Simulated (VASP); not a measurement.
# LaCrGe3 (P6_3/mmc) in VASP: single point with LDA+U

Aim: the single point of LaCrGe3 with LDA+U.

Everything below comes from runs of VASP 6.6.1. Logs are shortened: lines on timing, memory, paths and dates and some standing lists are left out, and cuts for length are marked.

### Step 1. The cell of the first run

It takes space group P6_3/mmc (No. 194, hexagonal). Conventional cell: a = 6.176 Å, b = 6.176 Å, c = 5.935 Å, α = 90.00°, β = 90.00°, γ = 120.00°. La (site symmetry -6m2) has 12 Ge at 3.11 to 3.30 Å and 6 Cr at 3.86 Å within 4.1 Å. Within 3.4 Å of Cr (site symmetry -3m) lie 6 Ge at 2.58 Å and 2 Cr at 2.97 Å. Within 3.4 Å of Ge (site symmetry mm2) lie 2 Ge at 2.51 Å and 2 Cr at 2.58 Å and 4 La at 3.11 to 3.30 Å.

### Step 2. Single point, LDA+U, collinear spin, ferromagnetic start

Input file INCAR:

```
SYSTEM = LaCrGe3
ALGO = Normal ; EDIFF = 1E-6
ENCUT = 520 ; ISIF = 2
ISMEAR = 0 ; ISPIN = 2
KPAR = 4 ; LASPH = .TRUE.
LCHARG = .TRUE. ; LDAU = .TRUE.
LDAUJ = 0 0 0 ; LDAUL = -1 2 -1
LDAUPRINT = 1 ; LDAUTYPE = 2
LDAUU = 0 3.7 0 ; LMAXMIX = 6
LORBIT = 11 ; LREAL = .FALSE.
LVHAR = .TRUE. ; LWAVE = .FALSE.
MAGMOM = 0 0 3 3 0 0 0 0 0 0 ; NBANDS = 80
NELM = 150 ; PREC = Accurate
SIGMA = 0.1
```

Input file KPOINTS:

```
k-points
0
G
  6 6 6
  0 0 0
```

Input file POSCAR:

```
LaCrGe3
1.0
    6.1757223643      0.0000000000      0.0000000000
   -3.0878611822      5.3483324542      0.0000000000
    0.0000000000      0.0000000000      5.9346542162
La Cr Ge
2 2 6
Direct
    0.3333333333      0.6666666667      0.7500000000
    0.6666666667      0.3333333333      0.2500000000
    0.0000000000      0.0000000000      0.0000000000
    0.0000000000      0.0000000000      0.5000000000
    0.1978398055      0.3956796111      0.2500000000
    0.8021601945      0.1978398055      0.7500000000
    0.6043203889      0.8021601945      0.2500000000
    0.8021601945      0.6043203889      0.7500000000
    0.1978398055      0.8021601945      0.2500000000
    0.3956796111      0.1978398055      0.7500000000
```

Potentials or basis: VASP PAW LDA potentials, release 64 (La, Cr_pv, Ge_d).

Launch:

```console
> cat potpaw_LDA.64/La/POTCAR potpaw_LDA.64/Cr_pv/POTCAR potpaw_LDA.64/Ge_d/POTCAR > POTCAR
> mpirun -np 4 vasp_std > vasp.out
```

OUTCAR:

```text
SYSTEM = LaCrGe3
   EDIFF = 1E-6
   ENCUT = 520
   ISIF = 2
   ISMEAR = 0
   ISPIN = 2
   LASPH = .TRUE.
   LORBIT = 11
   LREAL = .FALSE.
   NELM = 150
   PREC = Accurate

 ion  position               nearest neighbor table
   1  0.333  0.667  0.750-   8 3.11  10 3.11   6 3.11   6 3.11   8 3.11  10 3.11   7 3.30   7 3.30
                             5 3.30   5 3.30   9 3.30   9 3.30
   2  0.667  0.333  0.250-   5 3.11   7 3.11   9 3.11   9 3.11   5 3.11   7 3.11  10 3.30  10 3.30
                             8 3.30   8 3.30   6 3.30   6 3.30
   3  0.000  0.000  0.000-   6 2.58   9 2.58   7 2.58  10 2.58   5 2.58   8 2.58   4 2.97   4 2.97

   4  0.000  0.000  0.500-   6 2.58   9 2.58   7 2.58  10 2.58   5 2.58   8 2.58   3 2.97   3 2.97

   5  0.198  0.396  0.250-   7 2.51   9 2.51   3 2.58   4 2.58   2 3.11   2 3.11   1 3.30   1 3.30
[... 7 lines left out ...]
   9  0.198  0.802  0.250-   7 2.51   5 2.51   3 2.58   4 2.58   2 3.11   2 3.11   1 3.30   1 3.30

  10  0.396  0.198  0.750-   8 2.51   6 2.51   3 2.58   4 2.58   1 3.11   1 3.11   2 3.30   2 3.30

  LATTYP: Found a hexagonal cell.
 ALAT       =     6.1757223643
 C/A-ratio  =     0.9609651902

  Lattice vectors:

 A1 = (   6.1757223643,   0.0000000000,   0.0000000000)
 A2 = (  -3.0878611822,   5.3483324542,   0.0000000000)
 A3 = (   0.0000000000,   0.0000000000,   5.9346542162)

Analysis of symmetry for initial positions (statically):
=====================================================================
 Subroutine PRICEL returns:
 Original cell was already a primitive cell.

 Routine SETGRP: Setting up the symmetry group for a
 hexagonal supercell.

 Subroutine GETGRP returns: Found 24 space group operations
 (whereof 12 operations were pure point group operations)
 out of a pool of 24 trial point group operations.

The static configuration has the point symmetry D_3d.
 The point group associated with its full space group is D_6h.

Analysis of symmetry for dynamics (positions and initial velocities):
=====================================================================
 Subroutine PRICEL returns:
 Original cell was already a primitive cell.

 Routine SETGRP: Setting up the symmetry group for a
 hexagonal supercell.

[... 244 lines left out ...]

 number of electron     129.9999944 magnetization       5.7757536

 Free energy of the ion-electron system (eV)
  ---------------------------------------------------
  ext. energy  EPLUGINS =         0.00000000
  ---------------------------------------------------
  free energy    TOTEN  =       -61.63904208 eV

  energy without entropy =      -61.62062016  energy(sigma->0) =      -61.62983112

 E-fermi :   8.1798     XC(G=0): -11.5285

 val. band max:        8.1749867548   @ k =   0.3333   0.1667   0.0000
 cond. band min:       8.1818682162   @ k =   0.1667   0.0000   0.0000
 fundamental gap:      0.0068814614
 Fermi energy:         8.1798245487

 spin component 1

 k-point     1 :       0.0000    0.0000    0.0000
  band No.  band energies     occupation
      1     -35.4680      1.00000
      2     -35.4175      1.00000
      3     -35.4175      1.00000
      4     -35.4056      1.00000
      5     -35.4056      1.00000
      6     -35.3540      1.00000
[... 3833 lines left out ...]
     76      10.3256      0.00000
     77      10.4929      0.00000

 [... further k-points ...]

 [bands above 77 left out]

------------------------ aborting loop because EDIFF is reached ----------------------------------------

  FORCE on cell =-STRESS in cart. coord.  units (eV):
  Direction    XX          YY          ZZ          XY          YZ          ZX
  --------------------------------------------------------------------------------------
  -------------------------------------------------------------------------------------
  Total       -1.3734855     -1.3734855     -1.3259437      0.0000000      0.0000000      0.0000000
  in kB      -11.2262077    -11.2262077    -10.8376243      0.0000000      0.0000000      0.0000000
  external PRESSURE =     -11.0966799 kB  Pullay stress =       0.0000000 kB

 VOLUME and BASIS-vectors are now :
 -----------------------------------------------------------------------------
  energy-cutoff  :      520.00
  volume of cell :      196.02
      direct lattice vectors                 reciprocal lattice vectors
     6.175722364  0.000000000  0.000000000     0.161924378  0.093487083  0.000000000
    -3.087861182  5.348332454  0.000000000     0.000000000  0.186974166  0.000000000
     0.000000000  0.000000000  5.934654216     0.000000000  0.000000000  0.168501814

 POSITION                                       TOTAL-FORCE (eV/Angst)
 -----------------------------------------------------------------------------------
     -0.00000      3.56555      4.45099         0.000000      0.000000      0.000000
      3.08786      1.78278      1.48366         0.000000      0.000000      0.000000
      0.00000      0.00000      0.00000         0.000000      0.000000      0.000000
      0.00000      0.00000      2.96733         0.000000      0.000000      0.000000
     -0.00000      2.11623      1.48366         0.000000     -0.216131     -0.000000
      4.34302      1.05811      4.45099         0.187175     -0.108065     -0.000000
      1.25516      4.29022      1.48366         0.187175      0.108065      0.000000
      3.08786      3.23211      4.45099        -0.000000      0.216131      0.000000
     -1.25516      4.29022      1.48366        -0.187175      0.108065      0.000000
      1.83271      1.05811      4.45099        -0.187175     -0.108065     -0.000000
 -----------------------------------------------------------------------------------
    total drift:                               -0.000001      0.000000     -0.000000

  FREE ENERGIE OF THE ION-ELECTRON SYSTEM (eV)
  ---------------------------------------------------
  free  energy   TOTEN  =       -61.6390420825 eV

  energy  without entropy=      -61.6206201602  energy(sigma->0) =      -61.62983112

 total charge

# of ion       s       p       d       f       tot
--------------------------------------------------
    1        2.024   5.624   0.761   0.205   8.614
    2        2.024   5.624   0.761   0.205   8.614
    3        0.257   6.236   4.237   0.000  10.730
    4        0.257   6.236   4.237   0.000  10.730
    5        1.163   1.262  10.024   0.000  12.449
    6        1.163   1.262  10.024   0.000  12.449
    7        1.163   1.262  10.024   0.000  12.449
    8        1.163   1.262  10.024   0.000  12.449
    9        1.163   1.262  10.024   0.000  12.449
   10        1.163   1.262  10.024   0.000  12.449
--------------------------------------------------
tot         11.538  31.290  70.141   0.410 113.380

 magnetization (x)

# of ion       s       p       d       f       tot
--------------------------------------------------
    1       -0.003  -0.009  -0.080  -0.043  -0.135
    2       -0.003  -0.009  -0.080  -0.043  -0.135
    3        0.022   0.025   3.362   0.000   3.409
    4        0.022   0.025   3.362   0.000   3.409
    5       -0.017  -0.085   0.007   0.000  -0.094
    6       -0.017  -0.085   0.007   0.000  -0.094
    7       -0.017  -0.085   0.007   0.000  -0.094
    8       -0.017  -0.085   0.007   0.000  -0.094
    9       -0.017  -0.085   0.007   0.000  -0.094
   10       -0.017  -0.085   0.007   0.000  -0.094
--------------------------------------------------
tot         -0.064  -0.475   6.609  -0.085   5.984
```

OSZICAR:

```text
N       E                     dE             d eps       ncg     rms          rms(c)
DAV:   1     0.185186162154E+04    0.18519E+04   -0.52397E+04 10384   0.388E+03
DAV:   2     0.481627708440E+03   -0.13702E+04   -0.12915E+04  8960   0.112E+03
[... 12 lines left out ...]
DAV:  15    -0.616387392559E+02   -0.57047E-03   -0.10232E-02 13384   0.379E-01    0.202E-01
DAV:  16    -0.616389453617E+02   -0.20611E-03   -0.13181E-03 14200   0.173E-01    0.133E-01
DAV:  17    -0.616390271012E+02   -0.81739E-04   -0.50707E-04 15920   0.767E-02    0.617E-02
DAV:  18    -0.616390414710E+02   -0.14370E-04   -0.10680E-04 13136   0.439E-02    0.233E-02
DAV:  19    -0.616390424784E+02   -0.10074E-05   -0.19930E-05 10448   0.193E-02    0.158E-02
DAV:  20    -0.616390420825E+02    0.39585E-06   -0.66760E-06  9848   0.128E-02
   1 F= -.61639042E+02 E0= -.61629831E+02  d E =-.184219E-01  mag=     5.7756
```

It took 9.4 min on 4 MPI ranks of Intel Xeon Platinum 8259CL at 2.50GHz (Skylake/Cascade Lake), shared host; peak memory 0.74 GiB.

What came out:

| Item | Value |
| --- | --- |
| Free energy | -61.6390 eV |
| Pressure | -1.1 GPa |
| Largest force | 0.216 eV/Å |
| Net moment | 5.78 μB per cell |
| Site moments | La -0.14; Cr +3.41; Ge -0.09 μB |
| Valence electrons inside the program's atomic spheres | La 8.61; Cr 10.73; Ge 12.45 |

Forces on the atoms (eV/Å):
```
La   0.000  0.000  0.000
La   0.000  0.000  0.000
Cr   0.000  0.000  0.000
Cr   0.000  0.000  0.000
Ge   0.000 -0.216  0.000
Ge   0.187 -0.108  0.000
Ge   0.187  0.108  0.000
Ge   0.000  0.216  0.000
Ge  -0.187  0.108  0.000
Ge  -0.187 -0.108  0.000
```

Eigenvalues of the final occupation matrices:
```tsv
site	spin	trace	eigenvalues
site 3 d	1	3.82	0.67 0.67 0.82 0.82 0.85
site 3 d	2	0.44	0.06 0.06 0.06 0.14 0.14
site 4 d	1	3.82	0.67 0.67 0.82 0.82 0.85
site 4 d	2	0.44	0.06 0.06 0.06 0.14 0.14
```

Caveat: spin-orbit coupling is left out, which moves the levels of the heavy elements; the U is typed as a test and isn't derived for this compound. The state reached can hang on the start; a lower one may exist.
